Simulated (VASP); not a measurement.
# LuInCo4 (F-43m) in VASP: notebook

Runs on LuInCo4. Level: PBEsol. Tasks: single point.

Everything below comes from runs of VASP 6.6.1. Logs are shortened: lines on timing, memory, paths and dates and some standing lists are left out, and cuts for length are marked.

## (1) The cell of the first run

The structure is cubic, space group F-43m (No. 216). Conventional cell: a = 6.871 Å, b = 6.871 Å, c = 6.871 Å, α = 90.00°, β = 90.00°, γ = 90.00°. Lu (site symmetry -43m) has 12 Co at 2.85 Å and 4 In at 2.98 Å within 3.8 Å. Within 3.8 Å of In (site symmetry -43m) lie 12 Co at 2.85 Å and 4 Lu at 2.98 Å. Co (site symmetry 3m) has 6 Co at 2.42 to 2.43 Å and 3 In at 2.85 Å and 3 Lu at 2.85 Å within 3.2 Å.

## (2) Single point, PBEsol, collinear spin, ferromagnetic start

Input file INCAR:

```
SYSTEM = LuInCo4
PREC = Accurate ; ENCUT = 520
EDIFF = 1E-7 ; ISMEAR = -1
SIGMA = 0.05 ; LREAL = .FALSE.
LASPH = .TRUE. ; NELM = 150
ALGO = Normal ; ISIF = 2
LWAVE = .FALSE. ; LCHARG = .TRUE.
ISPIN = 2 ; MAGMOM = 0 0 2 2 2 2
LORBIT = 11 ; LMAXMIX = 4
GGA = PS ; LELF = .TRUE.
LVHAR = .TRUE. ; NBANDS = 50
```

Input file KPOINTS:

```
Automatic mesh
0
G
  7 7 7
  0 0 0
```

Input file POSCAR:

```
LuInCo4
1.0
    0.0000000000      3.4352576270      3.4352576270
    3.4352576270      0.0000000000      3.4352576270
    3.4352576270      3.4352576270      0.0000000000
Lu In Co
1 1 4
Direct
    0.2500000000      0.2500000000      0.2500000000
    0.0000000000      0.0000000000      0.0000000000
    0.6252380000      0.6252380000      0.6252380000
    0.6252380000      0.6252380000      0.1242860000
    0.6252380000      0.1242860000      0.6252380000
    0.1242860000      0.6252380000      0.6252380000
```

Potentials or basis: VASP PAW PBE potentials, release 64 (Lu, In_d, Co).

Started as:

```sh
> cat potpaw_PBE.64/Lu/POTCAR potpaw_PBE.64/In_d/POTCAR potpaw_PBE.64/Co/POTCAR > POTCAR
> mpirun -np 1 vasp_std > vasp.out
```

OUTCAR:

```text
SYSTEM = LuInCo4
   PREC = Accurate
   ENCUT = 520
   EDIFF = 1E-7
   ISMEAR = -1
   LREAL = .FALSE.
   LASPH = .TRUE.
   NELM = 150
   ISIF = 2
   ISPIN = 2
   LORBIT = 11
   GGA = PS

 ion  position               nearest neighbor table
   1  0.250  0.250  0.250-   5 2.85   6 2.85   6 2.85   5 2.85   4 2.85   4 2.85   3 2.85   3 2.85
                             3 2.85   4 2.85   5 2.85   6 2.85   2 2.98   2 2.98   2 2.98   2 2.98
   2  0.000  0.000  0.000-   4 2.85   5 2.85   6 2.85   3 2.85   3 2.85   3 2.85   5 2.85   5 2.85
                             6 2.85   4 2.85   4 2.85   6 2.85   1 2.98   1 2.98   1 2.98   1 2.98
   3  0.625  0.625  0.625-   4 2.42   5 2.42   6 2.42   4 2.43   5 2.43   6 2.43   2 2.85   2 2.85
                             2 2.85   1 2.85   1 2.85   1 2.85
   4  0.625  0.625  0.124-   3 2.42   5 2.42   6 2.42   3 2.43   5 2.43   6 2.43   2 2.85   2 2.85
                             2 2.85   1 2.85   1 2.85   1 2.85
   5  0.625  0.124  0.625-   3 2.42   4 2.42   6 2.42   4 2.43   3 2.43   6 2.43   2 2.85   2 2.85
                             2 2.85   1 2.85   1 2.85   1 2.85
   6  0.124  0.625  0.625-   3 2.42   4 2.42   5 2.42   3 2.43   4 2.43   5 2.43   2 2.85   2 2.85
                             2 2.85   1 2.85   1 2.85   1 2.85

  LATTYP: Found a face centered cubic cell.
 ALAT       =     6.8705152540

  Lattice vectors:

 A1 = (   0.0000000000,   3.4352576270,   3.4352576270)
 A2 = (   3.4352576270,   0.0000000000,   3.4352576270)
 A3 = (   3.4352576270,   3.4352576270,   0.0000000000)

Analysis of symmetry for initial positions (statically):
=====================================================================
 Subroutine PRICEL returns:
 Original cell was already a primitive cell.

 Routine SETGRP: Setting up the symmetry group for a
 face centered cubic supercell.

 Subroutine GETGRP returns: Found 24 space group operations
 (whereof 24 operations were pure point group operations)
 out of a pool of 48 trial point group operations.

The static configuration has the point symmetry T_d .

Analysis of symmetry for dynamics (positions and initial velocities):
=====================================================================
 Subroutine PRICEL returns:
 Original cell was already a primitive cell.

 Routine SETGRP: Setting up the symmetry group for a
 face centered cubic supercell.

 Subroutine GETGRP returns: Found 24 space group operations
 (whereof 24 operations were pure point group operations)
 out of a pool of 48 trial point group operations.

The dynamic configuration has the point symmetry T_d .

Analysis of structural, dynamic, and magnetic symmetry:
=====================================================================
 Subroutine PRICEL returns:
 Original cell was already a primitive cell.

 Routine SETGRP: Setting up the symmetry group for a
 face centered cubic supercell.

 Subroutine GETGRP returns: Found 24 space group operations
 (whereof 24 operations were pure point group operations)
 out of a pool of 48 trial point group operations.

The overall configuration has the point symmetry T_d .

 Subroutine INISYM returns: Found 24 space group operations
 (whereof 24 operations are pure point group operations),
 and found     1 'primitive' translations

----------------------------------------------------------------------------------------

                                     Primitive cell

  volume of cell :      81.0789

  direct lattice vectors                    reciprocal lattice vectors
     0.000000000  3.435257627  3.435257627    -0.145549491  0.145549491  0.145549491
     3.435257627  0.000000000  3.435257627     0.145549491 -0.145549491  0.145549491
     3.435257627  3.435257627  0.000000000     0.145549491  0.145549491 -0.145549491

  length of vectors
     4.858187926  4.858187926  4.858187926     0.252099114  0.252099114  0.252099114
[... 47 lines left out ...]
  0.142857  0.000000  0.000000      8.000000
  0.285714  0.000000  0.000000      8.000000
  0.428571  0.000000  0.000000      8.000000
  0.142857  0.142857  0.000000      6.000000
  0.285714  0.142857  0.000000     24.000000
[... 12 lines left out ...]
 -0.428571  0.428571  0.142857     24.000000
 -0.285714  0.428571  0.142857     24.000000
   k-points           NKPTS =     20   k-points in BZ     NKDIM =     20   number of bands    NBANDS=     50
   number of dos      NEDOS =    301   number of ions     NIONS =      6
   total plane-waves  NPLWV =  46656
   dimension x,y,z NGX =    36 NGY =   36 NGZ =   36
   dimension x,y,z NGXF=    72 NGYF=   72 NGZF=   72
   ions per type =               1   1   4
   NGX,Y,Z   is equivalent  to a cutoff of  12.32, 12.32, 12.32 a.u.
   NGXF,Y,Z  is equivalent  to a cutoff of  24.64, 24.64, 24.64 a.u.
 SYSTEM =  LuInCo4
   PREC   = accura    normal or accurate (medium, high low for compatibility)
   ISTART =      0    job   : 0-new  1-cont  2-samecut
   ICHARG =      2    charge: 1-file 2-atom 10-const
   ISPIN  =      2    spin polarized calculation?
   LNONCOLLINEAR =      F non collinear calculations
   LSORBIT =      F    spin-orbit coupling
   LASPH  =      T    aspherical Exc in radial PAW
   ENCUT  =  520.0 eV  38.22 Ry    6.18 a.u.   9.03  9.03  9.03*2*pi/ulx,y,z
   NELM   =    150;   NELMIN=  2; NELMDL= -5     # of ELM steps
   EDIFF  = 0.1E-06   stopping-criterion for ELM
   LREAL  =      F    real-space projection
   EDIFFG = 0.1E-05   stopping-criterion for IOM
   NSW    =      0    number of steps for IOM
   IBRION =     -1    ionic relax: 0-MD 1-quasi-New 2-CG
   NFREE  =      0    steps in history (QN), initial steepest desc. (CG)
   ISIF   =      2    stress and relaxation
   ISYM   =      2    0-nonsym 1-usesym 2-fastsym
   POTIM  = 0.5000    time-step for ionic-motion
   TEBEG  =    0.0;   TEEND  =   0.0 temperature during run
   PSTRESS=    0.0 pullay stress
   NELECT =      74.0000    total number of electrons
   NUPDOWN=      -1.0000    fix difference up-down
   EMIN   =  10.00;   EMAX   =-10.00  energy-range for DOS
   EFERMI =   0.00;   METHOD = LEGACY
   ISMEAR =    -1;   SIGMA  =   0.05  broadening in eV -4-tet -1-fermi 0-gaus
   EFERMI_NEDOS =   21; number of points for ismear=-14 and -15
   IALGO  =     38    algorithm
   IMIX   =      4    mixing-type and parameters
     AMIX     =   0.40;   BMIX     =  1.00
     AMIX_MAG =   1.60;   BMIX_MAG =  1.00
  volume/ion in A,a.u.               =      13.51        91.19
  Fermi-wavevector in a.u.,A,eV,Ry     =   1.587996  3.000877 34.310241  2.521732
  Thomas-Fermi vector in A             =   2.687068
   LORBIT       =     11    0 simple, 1 ext, 2 COOP (PROOUT), +10 PAW based schemes
   GGA     = PS    functional components
   LHFCALC =     F    Hartree Fock is set to
   AEXX    =    0.0000 exact exchange contribution
   IVDW    =     0    specifies the selected vdW correction
   LEPSILON=     F    determine dielectric tensor
   LRPA    =     F    only Hartree local field effects (RPA)
 spin polarized calculation
  energy-cutoff  :      520.00
  volume of cell :       81.08
 maximum number of plane-waves:      2197
   NGX = 19   NGY = 19   NGZ = 19

 number of electron      74.0000000 magnetization       4.2738018

 Free energy of the ion-electron system (eV)
  ---------------------------------------------------
  ext. energy  EPLUGINS =         0.00000000
  ---------------------------------------------------
  free energy    TOTEN  =       -40.02648226 eV

  energy without entropy =      -39.95712584  energy(sigma->0) =      -39.99180405

 E-fermi :   8.8992     XC(G=0): -13.1355

 val. band max:        8.8929193040   @ k =   0.4286   0.0000   0.0000
 cond. band min:       8.9083081144   @ k =   0.4286   0.1429   0.0000
 fundamental gap:      0.0153888104
 Fermi energy:         8.8992495683

 spin component 1

 k-point     1 :       0.0000    0.0000    0.0000
  band No.  band energies     occupation
      1     -46.2923      1.00000
      2     -17.0701      1.00000
      3     -17.0700      1.00000
      4     -17.0700      1.00000
      5      -5.4453      1.00000
      6      -5.4453      1.00000
[... 1029 lines left out ...]
     48      16.4766      0.00000
     49      17.1312      0.00000
 Fermi energy:         8.8992495683

 spin component 2

 k-point     1 :       0.0000    0.0000    0.0000
  band No.  band energies     occupation
      1     -46.3421      1.00000
      2     -17.1487      1.00000
      3     -17.1487      1.00000
      4     -17.1487      1.00000
      5      -5.4550      1.00000
      6      -5.4550      1.00000
[... 1029 lines left out ...]
     48      16.5738      0.00000
     49      17.3027      0.00000
 [bands above 49 left out]

------------------------ aborting loop because EDIFF is reached ----------------------------------------

  FORCE on cell =-STRESS in cart. coord.  units (eV):
  Direction    XX          YY          ZZ          XY          YZ          ZX
  --------------------------------------------------------------------------------------
  -------------------------------------------------------------------------------------
  Total        0.5843263      0.5843263      0.5843263      0.0000000      0.0000000      0.0000000
  in kB       11.5467048     11.5467048     11.5467048      0.0000000      0.0000000      0.0000000
  external PRESSURE =      11.5467048 kB  Pullay stress =       0.0000000 kB

 VOLUME and BASIS-vectors are now :
 -----------------------------------------------------------------------------
  energy-cutoff  :      520.00
  volume of cell :       81.08
      direct lattice vectors                 reciprocal lattice vectors
     0.000000000  3.435257627  3.435257627    -0.145549491  0.145549491  0.145549491
     3.435257627  0.000000000  3.435257627     0.145549491 -0.145549491  0.145549491
     3.435257627  3.435257627  0.000000000     0.145549491  0.145549491 -0.145549491

 POSITION                                       TOTAL-FORCE (eV/Angst)
 -----------------------------------------------------------------------------------
      1.71763      1.71763      1.71763         0.000000      0.000000      0.000000
      0.00000      0.00000      0.00000         0.000000      0.000000      0.000000
      4.29571      4.29571      4.29571         0.017854      0.017854      0.017854
      2.57481      2.57481      4.29571        -0.017854     -0.017854      0.017854
      2.57481      4.29571      2.57481        -0.017854      0.017854     -0.017854
      4.29571      2.57481      2.57481         0.017854     -0.017854     -0.017854
 -----------------------------------------------------------------------------------
    total drift:                                0.000000      0.000000      0.000001

  FREE ENERGIE OF THE ION-ELECTRON SYSTEM (eV)
  ---------------------------------------------------
  free  energy   TOTEN  =       -40.0264822550 eV

  energy  without entropy=      -39.9571258370  energy(sigma->0) =      -39.99180405

 total charge

# of ion       s       p       d       f       tot
--------------------------------------------------
    1        2.299   6.126   1.092  14.004  23.521
    2        0.850   0.859   9.901   0.000  11.609
    3        0.503   0.492   7.322   0.000   8.317
    4        0.503   0.492   7.322   0.000   8.317
    5        0.503   0.492   7.322   0.000   8.317
    6        0.503   0.492   7.322   0.000   8.317
--------------------------------------------------
tot          5.161   8.952  40.282  14.004  68.400

 magnetization (x)

# of ion       s       p       d       f       tot
--------------------------------------------------
    1       -0.014  -0.020  -0.130   0.003  -0.162
    2        0.019  -0.049  -0.010   0.000  -0.040
    3       -0.002  -0.015   1.166   0.000   1.149
    4       -0.002  -0.015   1.166   0.000   1.149
    5       -0.002  -0.015   1.166   0.000   1.149
    6       -0.002  -0.015   1.166   0.000   1.149
--------------------------------------------------
tot         -0.005  -0.129   4.523   0.003   4.392
```

It took 2.3 min on 1 thread of Intel Xeon 6975P-C (Granite Rapids), shared host; peak memory 0.33 GiB.

Results:

* Free energy: -40.0265 eV
* Pressure: 1.2 GPa
* Largest force: 0.031 eV/Å
* Net moment: 4.27 μB per cell
* Site moments: Lu -0.16; In -0.04; Co +1.15 μB
* Valence electrons inside the program's atomic spheres: Lu 23.52; In 11.61; Co 8.32

Forces in eV/Å, atoms in the order of the input:
```
Lu   0.000  0.000  0.000
In   0.000  0.000  0.000
Co   0.018  0.018  0.018
Co  -0.018 -0.018  0.018
Co  -0.018  0.018 -0.018
Co   0.018 -0.018 -0.018
```

Levels at points of the mesh, in eV from the Fermi level:
Spin up:
| k point | band 36 | band 37 | band 38 | band 39 | band 40 | band 41 | band 42 | band 43 |
| --- | --- | --- | --- | --- | --- | --- | --- | --- |
| (0.00, 0.00, 0.00) | -0.42 | -0.42 | 0.02 | 0.02 | 0.02 | 0.38 | 1.19 | 1.19 |
Spin down:
| k point | band 31 | band 32 | band 33 | band 34 | band 35 | band 36 | band 37 | band 38 |
| --- | --- | --- | --- | --- | --- | --- | --- | --- |
| (0.00, 0.00, 0.00) | -0.02 | 0.04 | 0.04 | 0.04 | 0.18 | 0.18 | 0.18 | 0.48 |

Caveat: the PAW data sets were made with another functional, which shifts forces and pressure a little; spin-orbit coupling is left out, which moves the levels of the heavy elements.

(Continued in part 2 of 3.)
